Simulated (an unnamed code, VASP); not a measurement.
# CdS in two plane-wave programs

Aim: how closely do two programs agree when they are given the same cell, functional and k mesh? The cell is taken from a series of runs on this material, whose earlier steps may have relaxed, scaled, displaced or heated it; both programs get it as it stands.

Calculated with the unnamed code; plane waves, with VASP 6.6.1 beside it; LDA.

### 1. Set-up

The structure is monoclinic, space group C2/m (No. 12). The conventional cell has a = 6.540 Å, b = 3.776 Å, c = 6.540 Å, α = 90.00°, β = 109.47°, γ = 90.00°. Cd has 6 S at 2.64 to 2.69 Å nearest. Nearest to Cd lie 6 S at 2.65 to 2.70 Å. S has 6 Cd at 2.64 to 2.70 Å nearest. Farther neighbours and most contacts between anions are not listed.

### 2. The unnamed code: relaxation of cell and atoms, LDA

The unnamed code runs on its PAW soft_1 files.

The relaxed volume is the usual yardstick between codes: in a stiff, nearly cubic crystal its relative difference is about their pressure difference at one cell divided by the bulk modulus.

Contents of input.yaml:

```yaml
crystal:
  lattice:
    - [0.0, 2.6698506594, 2.6698506594]
    - [-2.6698506594, 2.6698506594, 0.0]
    - [-2.6698506594, -2.6698506594, 5.3397013187]
  atoms:
    - { symbol: Cd, position: [0.0, 1.0, 1.0] }
    - { symbol: Cd, position: [0.0, 0.5, 0.5] }
    - { symbol: S, position: [0.5122328427, 0.2438835786, 0.75] }
    - { symbol: S, position: [0.4877671573, 0.7561164214, 0.25] }
kpoints:
  mp_grid: { grid: [15, 15, 15] }
hamiltonian:
  xc: lda
  pseudopotentials: { kind: paw, paw: { folder: soft_1 }, xc_functional: pbe }
scf:
  occupations: { method: methfessel_paxton, width: 0.2 }
output:
  forces: true
  stress: true
  eigenvalues: true
relax:
  adjacent_minimum: "off"
  f_tol: 0.002
  max_steps: 120
  cell: { stress_tol: 0.03 }
```

Launch:

```console
dft run input.yaml --threads 4 --pin off --max-ram 10240MiB --backend cpu --events-out ev --progress --plain --runs-dir out
```

Numbers of over 12 decimals in the logs are rounded to 6 here.

The log of the run:

```text
Engine: dft, aarch64-unknown-linux-gnu
Pseudopotentials: kind: paw
Pseudopotential: Cd, paw, valence charge 20, recommended cutoff 420 eV (normal), soft_1/Cd.paw
Pseudopotential: S, paw, valence charge 6, recommended cutoff 420 eV (normal), soft_1/S.paw
Functional definition: SPW92
  exchange = slater_x
  correlation = pw_c
Crystal: 4 atoms, lattice volume = 76.124 Å³
Basis set: ecut = 420 eV, 1479 PW (Γ)
Bands: 32, of which v1, the nominal top of the filled ones, is band 26 counted from 1 (25 counted from 0)
Symmetry: 4 space group operations
Space group: C2/m (ITA 12), of the structure as read, at distance tolerance 4.2e-5 Å
k-points: 904 of 3375
Non-local potential: Cd, projectors of the file, l = 0: 3, l = 1: 2, l = 2: 2, l = 3: 1
Non-local potential: S, projectors of the file, l = 0: 2, l = 1: 2, l = 2: 1
PAW form: soft (Blöchl's): semilocal exchange-correlation on the pseudo side does not see the compensation charge
PAW frozen core: Cd, regenerated for the run's functional, and the local potential with it (the file was generated under x = pbe(κ = 0.804, μ = 0.219515), c = pbe(β = 0.066725))
PAW frozen core: S, regenerated for the run's functional, and the local potential with it (the file was generated under x = pbe(κ = 0.804, μ = 0.219515), c = pbe(β = 0.066725))
PAW one-centre angular grid: Cd, 590 points (default); XC on 64 Gauss nodes
PAW one-centre angular grid: S, 110 points (default); XC on 64 Gauss nodes
Initial density: superposition of atomic densities (chi_scale 0.1, normalization cell, long waves kept (reshape's long-wave potential 0.00 eV rms))
Initial wavefunctions: pseudopotential atomic-orbital guess
Functional: x = slater, c = lda
SCF iter   1: F=—  HF=-17977.215176 eV  |F-HF|=—  |Δ(HF+E_count)|=         —  Δρ=2.46e-2  dr2=3.45e-1  ethr=3.10e-3  ⟨swp⟩=6.5  Hψ=121582  notcnv=0
preconditioner: auto → Resta (q_TF=auto, 2.560 Å⁻¹)  ε∞=5.5  [insulator: Δε(μ)=0.340 eV  Ē_g=12.033 eV  σ=0.200 eV  W_gap=0.85  n_scr=22 (ndim 8)  ℏωp=25.5 eV  f_vac=0.000  D(μ)=0.34/eV (n_scr^D=0)  ε∞_Penn≈5.5]
SCF iter   2: F=—  HF=-17977.127723 eV  |F-HF|=—  |Δ(HF+E_count)|=   8.75e-2  S|Δr|=    0.00e0  Δρ=1.18e-2  dr2=7.89e-2  ethr=6.63e-4  ⟨swp⟩=2.3  Hψ=51920  notcnv=0  defer=1
SCF iter   3: F=—  HF=-17977.115512 eV  |F-HF|=—  |Δ(HF+E_count)|=   1.22e-2  S|Δr|=    0.00e0  Δρ=3.63e-3  dr2=6.09e-3  ethr=1.52e-4  ⟨swp⟩=2.0  Hψ=32468  notcnv=0  defer=1
SCF iter   4: F=—  HF=-17977.114864 eV  |F-HF|=—  |Δ(HF+E_count)|=   6.49e-4  S|Δr|=    0.00e0  Δρ=6.57e-4  dr2=2.55e-4  ethr=1.17e-5  ⟨swp⟩=2.8  Hψ=52806  notcnv=0  defer=1
SCF iter   5: F=—  HF=-17977.114897 eV  |F-HF|=—  |Δ(HF+E_count)|=   3.29e-5  S|Δr|=    0.00e0  Δρ=1.54e-4  dr2=1.12e-5  ethr=4.90e-7  ⟨swp⟩=2.0  Hψ=38120  notcnv=0  defer=1
SCF iter   6: F=—  HF=-17977.114901 eV  |F-HF|=—  |Δ(HF+E_count)|=   4.36e-6  S|Δr|=    0.00e0  Δρ=2.39e-5  dr2=4.27e-7  ethr=2.16e-8  ⟨swp⟩=2.3  Hψ=44248  notcnv=0  defer=1
SCF iter   7: F=-17977.114901 eV  HF=-17977.114901 eV  |F-HF|=1.01e-9  |Δ(HF+E_count)|=   1.18e-7  S|Δr|=    0.00e0  Δρ=3.59e-6  dr2=8.46e-9  ethr=1.92e-10  ⟨swp⟩=10.1  Hψ=144737  notcnv=0
SCF 1 converged in 7 iterations: F = -17977.114901 eV  dr2 = 8.46e-9
  greatest PAW one-centre occupation: 1.001 electrons in one spin orbital (limit 2), on the Cd atom at site 0 (counted from 0), in its partial waves of l = 0
relax step   1: F+E_penalty+E_count = -17977.11490104 eV  Δ(F+E_penalty+E_count) = +0.000e0 eV  max|allowed force component| = 8.794e-3 eV/Å  Δτ_max = 0.0000 Å  P = +0.063 GPa  Ω = 76.124 Å³  (7 SCF iters, dr2 threshold 1.00e-7 eV, accepted)
[...]
relax step   4: F+E_penalty+E_count = -17977.11509622 eV  Δ(F+E_penalty+E_count) = -1.033e-4 eV  max|allowed force component| = 6.882e-3 eV/Å  Δτ_max = 0.0238 Å  P = -0.073 GPa  Ω = 76.327 Å³  energy of the carried Pulay correction = -4.566e-5 eV  (5 SCF iters, dr2 threshold 1.50e-8 eV, accepted)
[...]
relax step   5: F+E_penalty+E_count = -17977.11518441 eV  Δ(F+E_penalty+E_count) = -8.820e-5 eV  max|allowed force component| = 2.387e-3 eV/Å  Δτ_max = 0.0059 Å  P = +0.010 GPa  Ω = 76.236 Å³  energy of the carried Pulay correction = -2.517e-5 eV  (4 SCF iters, dr2 threshold 2.91e-8 eV, accepted)
[...]
relax step   6: F+E_penalty+E_count = -17977.11518740 eV  Δ(F+E_penalty+E_count) = -2.988e-6 eV  max|allowed force component| = 2.056e-4 eV/Å  Δτ_max = 0.0013 Å  P = +0.000 GPa  Ω = 76.239 Å³  energy of the carried Pulay correction = -2.588e-5 eV  (5 SCF iters, dr2 threshold 3.56e-10 eV, accepted)
[...]
relax step   7: F+E_penalty+E_count = -17977.11521287 eV  Δ(F+E_penalty+E_count) = -2.547e-5 eV  max|allowed force component| = 2.054e-4 eV/Å  Δτ_max = 0.0000 Å  P = +0.000 GPa  Ω = 76.239 Å³  stress off target by 1.21e-3 GPa  SCF on the basis re-selected at this cell (its energy is not comparable with the rows above)  (4 SCF iters)
basis re-selected at this cell: Δ(F+E_penalty+E_count) = -2.547e-5 eV, ΔP = -0.000 GPa vs the last step (what re-selecting the basis moved, of the pressure what is left beyond the Pulay correction that the steps carried, after the strain that the cell walked since its last selection, with what the two solves' SCF thresholds leave and, on support functions, any second-order correction that the steps lacked; it is no m [...]
SCF converged after 4 iterations
Stability not checked: this state was not tested for a lower state beside it, because cold or Methfessel-Paxton smearing, or corrected tetrahedra, fill the levels in a way that the test cannot read (fill_not_monotonic; see scf.lower_state_search)
Free energy (F): -17977.115213 eV
Harris-Foulkes:  -17977.115213 eV  (|F-HF|=3.64e-12)
Internal energy: -17977.120121 eV  (E = F + TS)
E sigma→0 (E₀):  -17977.116440 eV
Entropy (-TS):   0.004908 eV (1.227 meV/atom)
Fermi energy:    10.757900 eV
Step filling:    the computed levels leave a gap of 0.2234 eV = 1.1 smearing widths at the electron count; against every level under it full and every level over it empty, smearing changes F+E_penalty+E_count by +2.076 meV and its σ→0 estimate by +0.849 meV
--- Per-component energies (eV) ---
  E_band       = -838.126213
  E_kinetic    = 1096.231462
  E_local      = -6917.506100  (includes V_loc(G=0)·N_el)
  E_nonlocal   = 327.409400
  E_hartree    = 3177.175368
  E_xc         = -489.080667
  E_vxc        = -559.862104  (∫ρ·V_xc dr)
  E_paw        = -9080.992308  (= ΣΔE_a)
  E_vpaw       = -1138.750221  (= ΣTr[D̂ρ^β])
  E_aug_tail   = 0.000559  (compensation charges beyond the density's cutoff)
  E_ewald      = -6092.197370
  E_core_change = 1.839534  (= ΣΔE_core)
  E_smearing   = 0.004908  (= −TS)
  E_closure    = -0.000000  (closes the sum)
  Σ components = -17977.115213   (vs F -17977.115213, Δ=0.00e0)
--- Forces (eV/Å), atoms counted from 1 ---
  atom   1  Cd     0.00000000     0.00000000     0.00000000
  atom   2  Cd     0.00000000     0.00000000     0.00000000
  atom   3  S     -0.00005255    -0.00005255    -0.00020543
  atom   4  S      0.00005255     0.00005255     0.00020543
  max |Σ_I F_I| component: 0.00e0 eV/Å
--- Stress (GPa, compression-positive) ---
        0.000351       0.000856       0.000067
        0.000856       0.000351       0.000067
        0.000067       0.000067      -0.000014
  P = ⅓ Tr σ = 0.0002 GPa (0.002 kbar)
--- Band table (eV; the first three rows and the last of 904) ---
  k-point 0: bands = [... 22 lower, 9.7244, 9.7298, 10.6742, 10.6775, 11.6733, 13.8836, 16.2987, 16.3010, ... 2 higher]
  k-point 1: bands = [... 22 lower, 9.7173, 9.7332, 10.6631, 10.6656, 11.8048, 13.9001, 16.3325, 16.3347, ... 2 higher]
  k-point 2: bands = [... 22 lower, 9.7433, 9.7592, 10.6290, 10.6309, 12.1236, 13.9471, 16.4329, 16.4347, ... 2 higher]
  k-point 903: bands = [... 22 lower, 8.1425, 8.5376, 8.9952, 9.3042, 13.1566, 13.5883, 16.3954, 16.9870, ... 2 higher]
--- Relaxed structure (6 steps of the walk, 6 accepted, 1 SCFs on fresh bases) ---
  F+E_penalty+E_count = -17977.11521287 eV   max|allowed force component| = 2.054e-4 eV/Å   (the final SCF, on the basis selected at the relaxed cell)
  cell:  # Å, volume = 76.2389 Å³
    - [0.00307949, 2.673329, 2.671694]
    - [-2.670250, 2.670250, 0.0]
    - [-2.670052, -2.670052, 5.337032]
  atoms:
    - { symbol: Cd, position: [-1.1102230246251565e-16, 1.000000, 1.0] }
    - { symbol: Cd, position: [-5.551115123125783e-17, 0.500000, 0.5] }
    - { symbol: S, position: [0.518822, 0.240589, 0.749987] }
    - { symbol: S, position: [0.481178, 0.759411, 0.250013] }
```

The job ended after 2.2 min (4 threads of Arm Neoverse V2, shared host; peak memory 1.6 GiB).

In the SCF lines HF is the Harris–Foulkes energy and dr2 the Hartree energy of the density residual, in eV; the loop may stop once dr2 is under the threshold and the program's other checks hold. Hψ counts applications of the Hamiltonian.

### 3. VASP: relaxation of cell and atoms, LDA

The same cell, functional (in two slightly different forms), mesh and smearing now go to VASP, with its own data sets.

Lines of VASP's logs that name or quote its potential files are left out.

Contents of INCAR:

```
SYSTEM = CdS
PREC = Accurate
ENCUT = 500
EDIFF = 1E-07
NELM = 120
ISMEAR = 1
SIGMA = 0.2
LREAL = .FALSE.
ALGO = Normal
GGA = PW92
NBANDS = 24
LORBIT = 11
LWAVE = .FALSE.
LCHARG = .FALSE.
ISIF = 3
IBRION = 2
NSW = 80
EDIFFG = -0.005
LASPH = .TRUE.
GGA_COMPAT = .FALSE.
NELMIN = 4
EFERMI = MIDGAP
KPAR = 2
```

Contents of POSCAR:

```
CdS
1.0
    0.0000000000      2.6698510000      2.6698510000
   -2.6698510000      2.6698510000      0.0000000000
   -2.6698510000     -2.6698510000      5.3397010000
Cd S
2 2
Direct
    0.0000001873      0.0000000000      0.9999999064
    0.0000001873      0.5000000000      0.4999999064
    0.5122330329      0.2438835772      0.7499998830
    0.4877673417      0.7561164228      0.2499999298
```

Contents of KPOINTS:

```
Automatic mesh
0
Gamma
15 15 15
0 0 0
```

PAW data sets: Cd and S (LDA family, release 64).

Launch:

```console
mpirun -np 2 vasp_std
```

The log of the run:

```text
[banner, memory and clock lines left out]
running    2 mpi-ranks, on    1 nodes
 distrk:  each k-point on    1 cores,    2 groups
 distr:  one band on    1 cores,    1 groups

 POSCAR found type information on POSCAR CdS
 POSCAR found :  2 types and       4 ions
|                                                                             |
|               ----> ADVICE to this user running VASP <----                  |
|                                                                             |
|     You enforced a specific xc type in the INCAR file but a different       |
|     [... a line on the potential file left out ...]
|     I HOPE YOU KNOW WHAT YOU ARE DOING!                                     |
|                                                                             |

 LDA part: xc-table for (Slater(with rela. corr.)+PW92), standard interpolation
 POSCAR, INCAR and KPOINTS ok, starting setup
 FFT: planning ... GRIDC
 FFT: planning ... GRID_SOFT
 FFT: planning ... GRID
 WAVECAR not read
 entering main loop
       N       E                     dE             d eps       ncg     rms          rms(c)
DAV:   1     0.254752394501E+03    0.25475E+03   -0.18147E+04 43736   0.140E+03
DAV:   2    -0.327576928898E+01   -0.25803E+03   -0.24914E+03 49440   0.353E+02
DAV:   3    -0.154999814031E+02   -0.12224E+02   -0.12135E+02 53352   0.792E+01
DAV:   4    -0.155963896950E+02   -0.96408E-01   -0.96374E-01 49920   0.702E+00
DAV:   5    -0.155976346822E+02   -0.12450E-02   -0.12449E-02 55184   0.784E-01    0.125E+01
DAV:   6    -0.145757388298E+02    0.10219E+01   -0.22314E+00 56960   0.163E+01    0.100E+01
DAV:   7    -0.145324605189E+02    0.43278E-01   -0.72043E-01 52864   0.494E+00    0.413E+00
DAV:   8    -0.145212820030E+02    0.11179E-01   -0.10314E-01 49136   0.336E+00    0.530E-01
DAV:   9    -0.145198767954E+02    0.14052E-02   -0.15639E-02 53736   0.162E+00    0.946E-02
DAV:  10    -0.145196055603E+02    0.27124E-03   -0.12796E-03 53136   0.399E-01    0.491E-02
DAV:  11    -0.145196177493E+02   -0.12189E-04   -0.14885E-04 53120   0.819E-02    0.635E-02
DAV:  12    -0.145196162023E+02    0.15469E-05   -0.17411E-05 51144   0.284E-02    0.382E-02
DAV:  13    -0.145196182955E+02   -0.20932E-05   -0.36426E-06 52832   0.231E-02    0.300E-02
DAV:  14    -0.145196185444E+02   -0.24889E-06   -0.35819E-07 49536   0.353E-03    0.249E-02
DAV:  15    -0.145196180725E+02    0.47193E-06   -0.10751E-06 49680   0.432E-03    0.194E-03
DAV:  16    -0.145196180707E+02    0.17953E-08   -0.13913E-07 32136   0.178E-03
   1 F= -.14519618E+02 E0= -.14521199E+02  d E =-.145196E+02
[... from here on, the cycles between the ionic steps are left out ...]
   2 F= -.14520446E+02 E0= -.14522083E+02  d E =-.828367E-03
   3 F= -.14520975E+02 E0= -.14522590E+02  d E =-.135726E-02
   8 F= -.14521001E+02 E0= -.14522627E+02  d E =-.259211E-04
   9 F= -.14521007E+02 E0= -.14522635E+02  d E =-.653936E-05
  10 F= -.14521022E+02 E0= -.14522657E+02  d E =-.217479E-04
  11 F= -.14521033E+02 E0= -.14522680E+02  d E =-.321089E-04
  12 F= -.14521036E+02 E0= -.14522683E+02  d E =-.274167E-05
  13 F= -.14521043E+02 E0= -.14522693E+02  d E =-.106244E-04
  14 F= -.14521058E+02 E0= -.14522711E+02  d E =-.247708E-04
  15 F= -.14521079E+02 E0= -.14522738E+02  d E =-.461228E-04
  16 F= -.14521090E+02 E0= -.14522758E+02  d E =-.575132E-04
  17 F= -.14521092E+02 E0= -.14522758E+02  d E =-.588945E-04
  18 F= -.14521100E+02 E0= -.14522765E+02  d E =-.846552E-05
 trial-energy change:   -0.000008  1 .order   -0.000009   -0.000011   -0.000006
 step:   0.8358(harm=  0.8358)  dis= 0.00033  next Energy=   -14.521105 (dE=-0.130E-04)
 bond charge predicted
       N       E                     dE             d eps       ncg     rms          rms(c)
DAV:   1    -0.145211557014E+02   -0.55498E-04   -0.16712E-03 44720   0.382E-01    0.529E-02
DAV:   2    -0.145211127798E+02    0.42922E-04   -0.13776E-04 56392   0.141E-01    0.214E-02
DAV:   3    -0.145211067740E+02    0.60058E-05   -0.12098E-05 49464   0.317E-02    0.167E-02
DAV:   4    -0.145211053897E+02    0.13843E-05   -0.19642E-06 53728   0.111E-02    0.293E-03
DAV:   5    -0.145211053153E+02    0.74401E-07   -0.38186E-07 46032   0.739E-03
  19 F= -.14521105E+02 E0= -.14522769E+02  d E =-.136155E-04
 curvature:  -0.64 expect dE=-0.427E-05 dE for cont linesearch -0.408E-07
 trial: gam= 0.15877 g(F)=  0.631E-06 g(S)=  0.600E-05 ort = 0.175E-05 (trialstep = 0.446E+00)
 search vector abs. value=  0.840E-05
 reached required accuracy - stopping structural energy minimisation
```

(Continued in part 2 of 2.)

[Lines on the potential files, build, host, timing and source positions are cut from VASP's logs without a mark.]

[Logs are printed without paths, hosts, clocks, repeated set-up lines and the standing remarks that a program may print on its own settings, such as how far it seeks lower states.]

[Hosts, paths, dates, database ids (printed as entryN), source tags and the programs' standing remarks are cut or masked in the printed files.]

[VASP runs that did not converge can be left out without a line of their own.]
